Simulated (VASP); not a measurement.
# CdAg (R-3m) in VASP: single point with r2SCAN

Aim: the single point of CdAg with r2SCAN.

All numbers are computed with VASP 6.6.1; they aren't measurements. Logs are shortened: lines on timing, memory, paths and dates and some standing lists are left out, and cuts for length are marked.

### 1 The cell of the first run

Symmetry: R-3m, No. 166, trigonal system. The conventional cell has a = 3.021 Å, b = 3.021 Å, c = 14.350 Å, α = 90.00°, β = 90.00°, γ = 120.00°. Cd (site symmetry -3m) has 6 Ag at 2.96 Å and 6 Cd at 3.02 Å within 3.9 Å. Ag (site symmetry -3m) has 6 Cd at 2.96 Å and 6 Ag at 3.02 Å within 3.9 Å.

### 2 Single point, r2SCAN

POSCAR reads:

```
CdAg
1.0
    1.5107047226      0.8722057783      4.7833891744
   -1.5107047226      0.8722057783      4.7833891744
    0.0000000000     -1.7444115566      4.7833891744
Cd Ag
1 1
Direct
    0.5000000000      0.5000000000      0.5000000000
    0.0000000000      0.0000000000      0.0000000000
```

INCAR.step1 reads:

```
SYSTEM = CdAg
ALGO     = Normal         ! electronic algorithm
EDIFF    = 1E-5           ! SCF threshold, eV
ENCUT    = 550            ! plane-wave cutoff, eV
GGA      = PE             ! functional
GGA_COMPAT= .False.      
ISMEAR   = 0              ! smearing method
LASPH    = .True.         ! aspherical terms in the spheres
LCHARG   = .False.        ! write CHGCAR
LREAL    = .False.        ! projectors in reciprocal space
LWAVE    = .True.         ! write WAVECAR
NBANDS   = 18             ! bands
NELM     = 120            ! most SCF steps
PREC     = Accurate       ! precision mode
SIGMA    = 0.1            ! smearing width, eV
```

INCAR.step2 reads:

```
SYSTEM = CdAg
ALGO     = Normal         ! electronic algorithm
EDIFF    = 1E-6           ! SCF threshold, eV
ENCUT    = 550            ! plane-wave cutoff, eV
GGA_COMPAT= .False.      
ISIF     = 2              ! what is computed and relaxed
ISMEAR   = 0              ! smearing method
ISTART   = 1            
LASPH    = .True.         ! aspherical terms in the spheres
LCHARG   = .False.        ! write CHGCAR
LMIXTAU  = .True.       
LREAL    = .False.        ! projectors in reciprocal space
LWAVE    = .False.        ! write WAVECAR
METAGGA  = R2SCAN         ! meta-GGA
NBANDS   = 18             ! bands
NELM     = 120            ! most SCF steps
PREC     = Accurate       ! precision mode
SIGMA    = 0.1            ! smearing width, eV
```

KPOINTS reads:

```
k-points
0
Gamma
  6 6 6
  0 0 0
```

Potentials or basis: VASP PAW PBE potentials, release 64 (Cd, Ag).

Command:

```
cat potpaw_PBE.64/Cd/POTCAR potpaw_PBE.64/Ag/POTCAR > POTCAR
cp INCAR.step1 INCAR
mpirun -np 1 vasp_std > vasp.out
cp INCAR.step2 INCAR
mpirun -np 1 vasp_std > vasp.out
```

OUTCAR:

```text
SYSTEM = CdAg
   EDIFF = 1E-6
   ENCUT = 550
   ISIF = 2
   ISMEAR = 0
   ISTART = 1
   LASPH = .True.
   LREAL = .False.
   METAGGA = R2SCAN
   NELM = 120
   PREC = Accurate

 ion  position               nearest neighbor table
   1  0.500  0.500  0.500-   2 2.96   2 2.96   2 2.96   2 2.96   2 2.96   2 2.96
   2  0.000  0.000  0.000-   1 2.96   1 2.96   1 2.96   1 2.96   1 2.96   1 2.96

  LATTYP: Found a trigonal (rhomboedric) cell.
 ALAT       =     5.0915404027
 COS(alpha) =     0.8239278041

  Lattice vectors:

 A1 = (   1.5107047226,   0.8722057783,   4.7833891744)
 A2 = (  -1.5107047226,   0.8722057783,   4.7833891744)
 A3 = (   0.0000000000,  -1.7444115566,   4.7833891744)

Analysis of symmetry for initial positions (statically):
=====================================================================
 Subroutine PRICEL returns:
 Original cell was already a primitive cell.

 Routine SETGRP: Setting up the symmetry group for a
 trigonal (rhombohedral) supercell.

 Subroutine GETGRP returns: Found 12 space group operations
 (whereof 12 operations were pure point group operations)
 out of a pool of 12 trial point group operations.

The static configuration has the point symmetry D_3d.

Analysis of symmetry for dynamics (positions and initial velocities):
=====================================================================
 Subroutine PRICEL returns:
 Original cell was already a primitive cell.

 Routine SETGRP: Setting up the symmetry group for a
 trigonal (rhombohedral) supercell.

 Subroutine GETGRP returns: Found 12 space group operations
 (whereof 12 operations were pure point group operations)
 out of a pool of 12 trial point group operations.

The dynamic configuration has the point symmetry D_3d.

 Subroutine INISYM returns: Found 12 space group operations
 (whereof 12 operations are pure point group operations),
 and found     1 'primitive' translations

----------------------------------------------------------------------------------------

                                     Primitive cell

  volume of cell :      37.8169

  direct lattice vectors                    reciprocal lattice vectors
     1.510704723  0.872205778  4.783389174     0.330971362  0.191086405  0.069685598
    -1.510704723  0.872205778  4.783389174    -0.330971362  0.191086405  0.069685598
     0.000000000 -1.744411557  4.783389174     0.000000000 -0.382172810  0.069685598

  length of vectors
     5.091540403  5.091540403  5.091540403     0.388474117  0.388474117  0.388474117

  position of ions in fractional coordinates (direct lattice)
     0.500000000  0.500000000  0.500000000
     0.000000000  0.000000000  0.000000000

  ion indices of the primitive-cell ions
   primitive index   ion index
                 1           1
                 2           2

----------------------------------------------------------------------------------------

 KPOINTS: k-points

Automatic generation of k-mesh.
 Grid dimensions read from file:
 generate k-points for:    6    6    6

 Generating k-lattice:

  Cartesian coordinates                     Fractional coordinates (reciprocal lattice)
     0.055161894  0.031847734  0.011614266     0.166666667 -0.000000000 -0.000000000
    -0.055161894  0.031847734  0.011614266    -0.000000000  0.166666667 -0.000000000
     0.000000000 -0.063695468  0.011614266    -0.000000000 -0.000000000  0.166666667

  Length of vectors
     0.064745686  0.064745686  0.064745686

  Shift w.r.t. Gamma in fractional coordinates (k-lattice)
     0.000000000  0.000000000  0.000000000

 Subroutine IBZKPT returns following result:
 ===========================================

 Found     32 irreducible k-points:

 Following reciprocal coordinates:
            Coordinates               Weight
  0.000000  0.000000  0.000000      1.000000
  0.166667  0.000000  0.000000      6.000000
  0.333333  0.000000  0.000000      6.000000
  0.500000  0.000000  0.000000      3.000000
  0.166667  0.166667  0.000000      6.000000
  0.333333  0.166667  0.000000     12.000000
[... 16 lines left out ...]
  0.500000  0.500000  0.166667      6.000000
 -0.333333  0.500000  0.166667     12.000000
 [... further k-points ...]
   k-points           NKPTS =     32   k-points in BZ     NKDIM =     32   number of bands    NBANDS=     18
   number of dos      NEDOS =    301   number of ions     NIONS =      2
   total plane-waves  NPLWV =  64000
   dimension x,y,z NGX =    40 NGY =   40 NGZ =   40
   dimension x,y,z NGXF=    80 NGYF=   80 NGZF=   80
   ions per type =               1   1
   NGX,Y,Z   is equivalent  to a cutoff of  13.06, 13.06, 13.06 a.u.
   NGXF,Y,Z  is equivalent  to a cutoff of  26.12, 26.12, 26.12 a.u.
 SYSTEM =  CdAg
   PREC   = accura    normal or accurate (medium, high low for compatibility)
   ISTART =      1    job   : 0-new  1-cont  2-samecut
   ICHARG =      0    charge: 1-file 2-atom 10-const
   ISPIN  =      1    spin polarized calculation?
   LNONCOLLINEAR =      F non collinear calculations
   LSORBIT =      F    spin-orbit coupling
   LASPH  =      T    aspherical Exc in radial PAW
   ENCUT  =  550.0 eV  40.42 Ry    6.36 a.u.   9.74  9.74  9.74*2*pi/ulx,y,z
   NELM   =    120;   NELMIN=  2; NELMDL=  0     # of ELM steps
   EDIFF  = 0.1E-05   stopping-criterion for ELM
   LREAL  =      F    real-space projection
   EDIFFG = 0.1E-04   stopping-criterion for IOM
   NSW    =      0    number of steps for IOM
   IBRION =     -1    ionic relax: 0-MD 1-quasi-New 2-CG
   NFREE  =      0    steps in history (QN), initial steepest desc. (CG)
   ISIF   =      2    stress and relaxation
   ISYM   =      2    0-nonsym 1-usesym 2-fastsym
   POTIM  = 0.5000    time-step for ionic-motion
   TEBEG  =    0.0;   TEEND  =   0.0 temperature during run
   PSTRESS=    0.0 pullay stress
   NELECT =      23.0000    total number of electrons
   NUPDOWN=      -1.0000    fix difference up-down
   EMIN   =  10.00;   EMAX   =-10.00  energy-range for DOS
   EFERMI =   0.00;   METHOD = LEGACY
   ISMEAR =     0;   SIGMA  =   0.10  broadening in eV -4-tet -1-fermi 0-gaus
   EFERMI_NEDOS =   21; number of points for ismear=-14 and -15
   IALGO  =     38    algorithm
   IMIX   =      4    mixing-type and parameters
     AMIX     =   0.40;   BMIX     =  1.00
     AMIX_MAG =   1.60;   BMIX_MAG =  1.00
  volume/ion in A,a.u.               =      18.91       127.60
  Fermi-wavevector in a.u.,A,eV,Ry     =   1.387040  2.621125 26.175970  1.923880
  Thomas-Fermi vector in A             =   2.511299
   LORBIT       =      0    0 simple, 1 ext, 2 COOP (PROOUT), +10 PAW based schemes
   METAGGA = R2SCAN    functional components
   LHFCALC =     F    Hartree Fock is set to
   AEXX    =    0.0000 exact exchange contribution
   IVDW    =     0    specifies the selected vdW correction
   LEPSILON=     F    determine dielectric tensor
   LRPA    =     F    only Hartree local field effects (RPA)
 non-spin polarized calculation
 Gauss-broadening in eV      SIGMA  =   0.10
  energy-cutoff  :      550.00
  volume of cell :       37.82
 maximum number of plane-waves:      1120
   NGX = 19   NGY = 19   NGZ = 19

 number of electron      22.9999997 magnetization

 Free energy of the ion-electron system (eV)
  ---------------------------------------------------
  ext. energy  EPLUGINS =         0.00000000
  ---------------------------------------------------
  free energy    TOTEN  =       -41.57100774 eV

  energy without entropy =      -41.56827699  energy(sigma->0) =      -41.56964236

 E-fermi :   5.5123     XC(G=0): -12.4984

 val. band max:        5.4608285672   @ k =   0.3333   0.1667   0.0000
 cond. band min:       5.8708192818   @ k =  -0.3333   0.3333   0.1667
 fundamental gap:      0.4099907146
 Fermi energy:         5.5122959448

 k-point     1 :       0.0000    0.0000    0.0000
  band No.  band energies     occupation
      1      -4.5643      2.00000
      2      -4.1019      2.00000
      3      -4.1019      2.00000
      4      -3.5212      2.00000
      5      -3.5212      2.00000
      6      -3.3694      2.00000
[... 10 lines left out ...]
     17      21.0938      0.00000
     18      23.6900      0.00000

 k-point     2 :       0.1667    0.0000    0.0000
  band No.  band energies     occupation
      1      -4.3941      2.00000
      2      -4.1374      2.00000
      3      -3.8740      2.00000
      4      -3.7345      2.00000
      5      -3.5481      2.00000
      6      -2.7002      2.00000
[... 10 lines left out ...]
     17      19.9925      0.00000
     18      21.3951      0.00000

 k-point     3 :       0.3333    0.0000    0.0000
  band No.  band energies     occupation
      1      -4.5968      2.00000
      2      -4.1114      2.00000
      3      -3.7855      2.00000
      4      -3.6074      2.00000
      5      -3.3785      2.00000
      6      -0.9049      2.00000
[... 10 lines left out ...]
     17      18.8697      0.00000
     18      19.2901      0.00000

 k-point     4 :       0.5000    0.0000    0.0000
  band No.  band energies     occupation
      1      -4.7328      2.00000
      2      -4.2780      2.00000
      3      -3.6337      2.00000
      4      -3.6005      2.00000
      5      -3.1129      2.00000
      6      -0.5933      2.00000
[... 10 lines left out ...]
     17      16.3435      0.00000
     18      17.6490      0.00000

 k-point     5 :       0.1667    0.1667    0.0000
  band No.  band energies     occupation
      1      -4.3995      2.00000
      2      -4.1413      2.00000
      3      -3.8729      2.00000
      4      -3.7447      2.00000
      5      -3.5601      2.00000
      6      -2.6090      2.00000
[... 10 lines left out ...]
     17      19.8978      0.00000
     18      21.8140      0.00000

 k-point     6 :       0.3333    0.1667    0.0000
  band No.  band energies     occupation
      1      -4.2986      2.00000
      2      -4.1145      2.00000
      3      -4.0177      2.00000
      4      -3.6660      2.00000
      5      -3.5704      2.00000
      6      -1.2004      2.00000
[... 307 lines left out ...]
 k-point    21 :      -0.3333    0.3333    0.1667
  band No.  band energies     occupation
      1      -4.4669      2.00000
      2      -4.2658      2.00000
      3      -3.8195      2.00000
      4      -3.7361      2.00000
      5      -3.4109      2.00000
      6      -0.1677      2.00000
[... 10 lines left out ...]
     17      15.4493      0.00000
     18      17.1637      0.00000

 k-point    22 :      -0.1667    0.3333    0.1667
  band No.  band energies     occupation
      1      -4.4671      2.00000
      2      -4.2442      2.00000
      3      -3.8070      2.00000
      4      -3.7612      2.00000
      5      -3.4268      2.00000
      6      -0.1521      2.00000
[... 10 lines left out ...]
     17      15.9065      0.00000
     18      21.3170      0.00000

 k-point    23 :       0.5000    0.5000    0.1667
  band No.  band energies     occupation
      1      -4.6343      2.00000
      2      -4.2537      2.00000
      3      -3.8432      2.00000
      4      -3.6503      2.00000
      5      -3.3723      2.00000
      6      -0.6379      2.00000
[... 10 lines left out ...]
     17      19.3491      0.00000
     18      19.9306      0.00000

 k-point    24 :      -0.3333    0.5000    0.1667
  band No.  band energies     occupation
      1      -4.4975      2.00000
      2      -4.3034      2.00000
      3      -3.8363      2.00000
      4      -3.7602      2.00000
      5      -3.4110      2.00000
      6      -0.1259      2.00000
[... 10 lines left out ...]
     17      17.1675      0.00000
     18      19.3028      0.00000

 [... further k-points ...]

------------------------ aborting loop because EDIFF is reached ----------------------------------------

  FORCE on cell =-STRESS in cart. coord.  units (eV):
  Direction    XX          YY          ZZ          XY          YZ          ZX
  --------------------------------------------------------------------------------------
  -------------------------------------------------------------------------------------
  Total       -0.3279292     -0.3279292      0.5947606      0.0000000     -0.0000000      0.0000000
  in kB      -13.8932921    -13.8932921     25.1980688      0.0000000     -0.0000000      0.0000000
  external PRESSURE =      -0.8628385 kB  Pullay stress =       0.0000000 kB

 VOLUME and BASIS-vectors are now :
 -----------------------------------------------------------------------------
  energy-cutoff  :      550.00
  volume of cell :       37.82
      direct lattice vectors                 reciprocal lattice vectors
     1.510704723  0.872205778  4.783389174     0.330971362  0.191086405  0.069685598
    -1.510704723  0.872205778  4.783389174    -0.330971362  0.191086405  0.069685598
     0.000000000 -1.744411557  4.783389174     0.000000000 -0.382172810  0.069685598

 POSITION                                       TOTAL-FORCE (eV/Angst)
 -----------------------------------------------------------------------------------
      0.00000      0.00000      7.17508        -0.000000      0.000000     -0.000000
      0.00000      0.00000      0.00000         0.000000     -0.000000      0.000000
 -----------------------------------------------------------------------------------
    total drift:                               -0.000000     -0.000000     -0.000000

  FREE ENERGIE OF THE ION-ELECTRON SYSTEM (eV)
  ---------------------------------------------------
  free  energy   TOTEN  =       -41.5710077365 eV

  energy  without entropy=      -41.5682769875  energy(sigma->0) =      -41.56964236
```

It took 97 s on 1 thread of Intel Xeon 8481C, shared host; peak memory 0.27 GiB.

Results:

```yaml
Free_energy: -41.5710 eV
Pressure: -0.1 GPa
Band_gap_on_the_k_mesh: zero (an odd number of electrons rules out a gap without spin polarisation)
```

Caveat: the k points lie up to 0.41 Å⁻¹ apart, too coarse for converged energies and pressures of a metal; the PAW data sets were made with another functional, which shifts forces and pressure a little.

The gap in the log of VASP goes by the Fermi energy; the results here count the filled bands.